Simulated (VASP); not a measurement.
# GaN (P1) in VASP: a series of runs

The runs below take GaN through single point, with PBEsol.

Everything below comes from runs of VASP 6.6.1. Logs are shortened: lines on timing, memory, paths and dates and some standing lists are left out, and cuts for length are marked.

## 1. The cell of the first run

The typed cell holds 16 atoms: a = 6.458 Å, b = 6.458 Å, c = 6.458 Å, α = 60.00°, β = 60.00°, γ = 60.00°.

## 2. Single point, PBEsol

File INCAR:

```
SYSTEM = GaN
PREC = Accurate
ENCUT = 520
EDIFF = 1E-6
ISMEAR = -1
SIGMA = 0.1034
LREAL = Auto
LASPH = .True.
NELM = 120
ALGO = Normal
ISIF = 2
LWAVE = .False.
LCHARG = .False.
GGA = PS
NBANDS = 86
GGA_COMPAT = .False.
ISYM = -1
```

File KPOINTS:

```
explicit points
4
Reciprocal
  0.25000000   0.25000000   0.25000000 2
  0.25000000   0.25000000   0.75000000 2
  0.25000000   0.75000000   0.25000000 2
  0.25000000   0.75000000   0.75000000 2
```

File POSCAR:

```
GaN
1.0
   -4.5663106640      0.0000000000      4.5663106640
   -4.5663106640     -4.5663106640      0.0000000000
    0.0000000000     -4.5663106640      4.5663106640
Ga N
8 8
Direct
    0.0030737068      0.5113842819     -0.0173714637
   -0.0119857154     -0.0172814567     -0.0091746933
    0.0379671934      0.5033004036      0.4577710878
   -0.0243202901      0.0148691154      0.4870829349
    0.5190015911      0.4922342489     -0.0011292486
    0.4567345837      0.0360886528      0.0129504986
    0.5140545996      0.5256179828      0.5021964489
    0.4789111300     -0.0025554547      0.5157807196
    0.4272066978      0.3490282675      0.3785214426
    0.3453418122      0.9020426561      0.3608037475
    0.3790748434      0.3997352862      0.8724363700
    0.3456609977      0.8896314331      0.8982793335
    0.8846146916      0.3839459531      0.3401994771
    0.8712542341      0.8619423402      0.3800009740
    0.9262299066      0.3753398807      0.8273559944
    0.8503097546      0.9130770565      0.8513666253
```

Potentials or basis: VASP PAW PBE potentials, release 64 (Ga_d, N).

Run with:

```sh
$ cat potpaw_PBE.64/Ga_d/POTCAR potpaw_PBE.64/N/POTCAR > POTCAR
$ mpirun -np 1 vasp_std > vasp.out
```

OUTCAR:

```text
SYSTEM = GaN
   PREC = Accurate
   ENCUT = 520
   EDIFF = 1E-6
   ISMEAR = -1
   LREAL = Auto
   LASPH = .True.
   NELM = 120
   ISIF = 2
   GGA = PS
   ISYM = -1

 ion  position               nearest neighbor table
   1  0.003  0.511  0.983-  13 1.89  15 1.96  11 1.99  16 2.12
   2  0.988  0.983  0.991-  16 1.85  12 1.91  14 2.06  15 2.11
   3  0.038  0.503  0.458-  14 1.91  15 1.95  13 2.06   9 2.07
   4  0.976  0.015  0.487-  16 1.92  14 1.93  10 1.95  13 1.95
   5  0.519  0.492  0.999-  11 1.90   9 2.01  12 2.11  15 2.16
   6  0.457  0.036  0.013-  10 1.84  11 1.93  12 1.97  16 2.08
[... 8 lines left out ...]
  15  0.926  0.375  0.827-   3 1.95   1 1.96   2 2.11   5 2.16
  16  0.850  0.913  0.851-   2 1.85   4 1.92   6 2.08   1 2.12

IMPORTANT INFORMATION: All symmetrisations will be switched off!
NOSYMM: (Re-)initialisation of all symmetry stuff for point group C_1.

----------------------------------------------------------------------------------------

                                     Primitive cell

  volume of cell :     190.4261

  direct lattice vectors                    reciprocal lattice vectors
    -4.566310664  0.000000000  4.566310664    -0.109497587  0.109497587  0.109497587
    -4.566310664 -4.566310664  0.000000000    -0.109497587 -0.109497587 -0.109497587
     0.000000000 -4.566310664  4.566310664     0.109497587 -0.109497587  0.109497587

  length of vectors
     6.457738471  6.457738471  6.457738471     0.189655384  0.189655384  0.189655384

  position of ions in fractional coordinates (direct lattice)
     0.003073707  0.511384282  0.982628536
     0.988014285  0.982718543  0.990825307
     0.037967193  0.503300404  0.457771088
     0.975679710  0.014869115  0.487082935
     0.519001591  0.492234249  0.998870751
     0.456734584  0.036088653  0.012950499
[... 8 lines left out ...]
     0.926229907  0.375339881  0.827355994
     0.850309755  0.913077057  0.851366625

  ion indices of the primitive-cell ions
   primitive index   ion index
                 1           1
                 2           2
                 3           3
                 4           4
                 5           5
                 6           6
[... 8 lines left out ...]
                15          15
                16          16

----------------------------------------------------------------------------------------

 KPOINTS: explicit points

Read explicit list of k-points.

 Found      4 k-points:

 Following reciprocal coordinates:
            Coordinates               Weight
  0.250000  0.250000  0.250000      0.250000
  0.250000  0.250000  0.750000      0.250000
  0.250000  0.750000  0.250000      0.250000
  0.250000  0.750000  0.750000      0.250000
   k-points           NKPTS =      4   k-points in BZ     NKDIM =      4   number of bands    NBANDS=     86
   number of dos      NEDOS =    301   number of ions     NIONS =     16
   total plane-waves  NPLWV = 110592
   dimension x,y,z NGX =    48 NGY =   48 NGZ =   48
   dimension x,y,z NGXF=    96 NGYF=   96 NGZF=   96
   ions per type =               8   8
   NGX,Y,Z   is equivalent  to a cutoff of  12.36, 12.36, 12.36 a.u.
   NGXF,Y,Z  is equivalent  to a cutoff of  24.71, 24.71, 24.71 a.u.
 SYSTEM =  GaN
   PREC   = accura    normal or accurate (medium, high low for compatibility)
   ISTART =      0    job   : 0-new  1-cont  2-samecut
   ICHARG =      2    charge: 1-file 2-atom 10-const
   ISPIN  =      1    spin polarized calculation?
   LNONCOLLINEAR =      F non collinear calculations
   LSORBIT =      F    spin-orbit coupling
   LASPH  =      T    aspherical Exc in radial PAW
   ENCUT  =  520.0 eV  38.22 Ry    6.18 a.u.  12.01 12.01 12.01*2*pi/ulx,y,z
   NELM   =    120;   NELMIN=  2; NELMDL= -5     # of ELM steps
   EDIFF  = 0.1E-05   stopping-criterion for ELM
   LREAL  =      T    real-space projection
   EDIFFG = 0.1E-04   stopping-criterion for IOM
   NSW    =      0    number of steps for IOM
   IBRION =     -1    ionic relax: 0-MD 1-quasi-New 2-CG
   NFREE  =      0    steps in history (QN), initial steepest desc. (CG)
   ISIF   =      2    stress and relaxation
   ISYM   =     -1    0-nonsym 1-usesym 2-fastsym
   POTIM  = 0.5000    time-step for ionic-motion
   TEBEG  =    0.0;   TEEND  =   0.0 temperature during run
   PSTRESS=    0.0 pullay stress
   NELECT =     144.0000    total number of electrons
   NUPDOWN=      -1.0000    fix difference up-down
   EMIN   =  10.00;   EMAX   =-10.00  energy-range for DOS
   EFERMI =   0.00;   METHOD = LEGACY
   ISMEAR =    -1;   SIGMA  =   0.10  broadening in eV -4-tet -1-fermi 0-gaus
   EFERMI_NEDOS =   21; number of points for ismear=-14 and -15
   IALGO  =     38    algorithm
   IMIX   =      4    mixing-type and parameters
     AMIX     =   0.40;   BMIX     =  1.00
     AMIX_MAG =   1.60;   BMIX_MAG =  1.00
  volume/ion in A,a.u.               =      11.90        80.32
  Fermi-wavevector in a.u.,A,eV,Ry     =   1.491490  2.818507 30.266718  2.224541
  Thomas-Fermi vector in A             =   2.604138
   LORBIT       =      0    0 simple, 1 ext, 2 COOP (PROOUT), +10 PAW based schemes
   GGA     = PS    functional components
   LHFCALC =     F    Hartree Fock is set to
   AEXX    =    0.0000 exact exchange contribution
   IVDW    =     0    specifies the selected vdW correction
   LEPSILON=     F    determine dielectric tensor
   LRPA    =     F    only Hartree local field effects (RPA)
 non-spin polarized calculation
  energy-cutoff  :      520.00
  volume of cell :      190.43
 maximum number of plane-waves:      5133
 NGX is ok and might be reduce to    48
   NGX = 25   NGY = 25   NGZ = 25

 number of electron     144.0000006 magnetization

 Free energy of the ion-electron system (eV)
  ---------------------------------------------------
  ext. energy  EPLUGINS =         0.00000000
  ---------------------------------------------------
  free energy    TOTEN  =      -102.70793285 eV

  energy without entropy =     -102.70790974  energy(sigma->0) =     -102.70792130

 E-fermi :   6.0183     XC(G=0): -11.7095

 val. band max:        4.8647177450   @ k =   0.2500   0.2500   0.2500
 cond. band min:       7.1468095236   @ k =   0.2500   0.2500   0.2500
 fundamental gap:      2.2820917786
 Fermi energy:         6.0182591009

 k-point     1 :       0.2500    0.2500    0.2500
  band No.  band energies     occupation
      1     -10.9392      2.00000
      2     -10.4376      2.00000
      3     -10.2706      2.00000
      4     -10.1342      2.00000
      5     -10.0302      2.00000
      6      -9.8635      2.00000
[... 76 lines left out ...]
     83      11.5758      0.00000
     84      12.1533      0.00000

 k-point     2 :       0.2500    0.2500    0.7500
  band No.  band energies     occupation
      1     -10.6625      2.00000
      2     -10.5586      2.00000
      3     -10.2454      2.00000
      4     -10.1292      2.00000
      5      -9.9972      2.00000
      6      -9.8918      2.00000
[... 76 lines left out ...]
     83      11.7334      0.00000
     84      11.9771      0.00000

 k-point     3 :       0.2500    0.7500    0.2500
  band No.  band energies     occupation
      1     -10.6811      2.00000
      2     -10.5372      2.00000
      3     -10.2627      2.00000
      4     -10.1355      2.00000
      5      -9.9499      2.00000
      6      -9.9250      2.00000
[... 76 lines left out ...]
     83      11.6557      0.00000
     84      12.0028      0.00000

 k-point     4 :       0.2500    0.7500    0.7500
  band No.  band energies     occupation
      1     -10.7223      2.00000
      2     -10.4298      2.00000
      3     -10.3537      2.00000
      4     -10.0981      2.00000
      5      -9.9785      2.00000
      6      -9.9106      2.00000
[... 76 lines left out ...]
     83      11.7355      0.00000
     84      12.0417      0.00000
 [bands above 84 left out]

------------------------ aborting loop because EDIFF is reached ----------------------------------------

  FORCE on cell =-STRESS in cart. coord.  units (eV):
  Direction    XX          YY          ZZ          XY          YZ          ZX
  --------------------------------------------------------------------------------------
  -------------------------------------------------------------------------------------
  Total       -7.4294965     -8.5202530     -7.9305890      0.0802265     -1.1507805      1.4700543
  in kB      -62.5091514    -71.6863905    -66.7251664      0.6749974     -9.6822592     12.3685162
  external PRESSURE =     -66.9735694 kB  Pullay stress =       0.0000000 kB

 VOLUME and BASIS-vectors are now :
 -----------------------------------------------------------------------------
  energy-cutoff  :      520.00
  volume of cell :      190.43
      direct lattice vectors                 reciprocal lattice vectors
    -4.566310664  0.000000000  4.566310664    -0.109497587  0.109497587  0.109497587
    -4.566310664 -4.566310664  0.000000000    -0.109497587 -0.109497587 -0.109497587
     0.000000000 -4.566310664  4.566310664     0.109497587 -0.109497587  0.109497587

 POSITION                                       TOTAL-FORCE (eV/Angst)
 -----------------------------------------------------------------------------------
     -2.34917     -6.82213      4.50102        -0.386566      0.367572     -1.470542
     -8.99898     -9.01181      9.03600        -1.493263     -2.033916      0.459137
     -2.47160     -4.38855      2.26369         0.791527     -0.173316      0.905562
     -4.52315     -2.29207      6.67943         0.044445     -0.019441     -0.015632
     -4.61762     -6.80885      6.93108        -1.515321     -0.636613      0.895778
     -2.25038     -0.22393      2.14473        -0.957158      2.376800     -0.279907
[... 8 lines left out ...]
     -5.94337     -5.49188      8.00742         1.832003     -1.296176     -0.342974
     -8.05217     -8.05700      7.77038         1.755859      0.579636      0.292338
 -----------------------------------------------------------------------------------
    total drift:                                0.004061      0.001872     -0.002899

  FREE ENERGIE OF THE ION-ELECTRON SYSTEM (eV)
  ---------------------------------------------------
  free  energy   TOTEN  =      -102.7079328533 eV

  energy  without entropy=     -102.7079097437  energy(sigma->0) =     -102.70792130
```

Wall time 6 min (1 thread of Intel Xeon 8259CL, shared host); peak memory 0.33 GiB.

What came out:

| Item | Value |
| --- | --- |
| Free energy | -102.7079 eV |
| Pressure | -6.7 GPa |
| Largest force | 2.693 eV/Å |
| Band gap on the k mesh | 2.28 eV |

Forces in eV/Å, atoms in the order of the input:
```
Ga  -0.387  0.368 -1.471
Ga  -1.493 -2.034  0.459
Ga   0.792 -0.173  0.906
Ga   0.044 -0.019 -0.016
Ga  -1.515 -0.637  0.896
Ga  -0.957  2.377 -0.280
Ga   0.673  1.288 -0.970
Ga  -0.254  0.306  0.892
N   -0.518 -0.903 -2.138
N    0.552 -0.762  2.524
N    0.093  0.128 -0.649
N   -0.259  1.983  0.572
N   -0.237 -1.440  0.809
N   -0.121  0.235 -1.483
N    1.832 -1.296 -0.343
N    1.756  0.580  0.292
```

Levels at points of the mesh, in eV from the valence-band top:
| k point | band 68 | band 69 | band 70 | band 71 | band 72 | band 73 | band 74 | band 75 | band 76 | band 77 |
| --- | --- | --- | --- | --- | --- | --- | --- | --- | --- | --- |
| (0.25, 0.25, 0.25) | -1.15 | -1.05 | -0.77 | -0.18 | 0.00 | 2.28 | 3.29 | 3.57 | 3.74 | 4.15 |

Caveat: the cell stands under tension; the atoms stand as in a frame of molecular dynamics; the PAW data sets were made with another functional, which shifts forces and pressure a little; a shifted mesh leaves out Γ, where band edges can lie. A k mesh can miss the band edges.

[end of part 1 of 2]
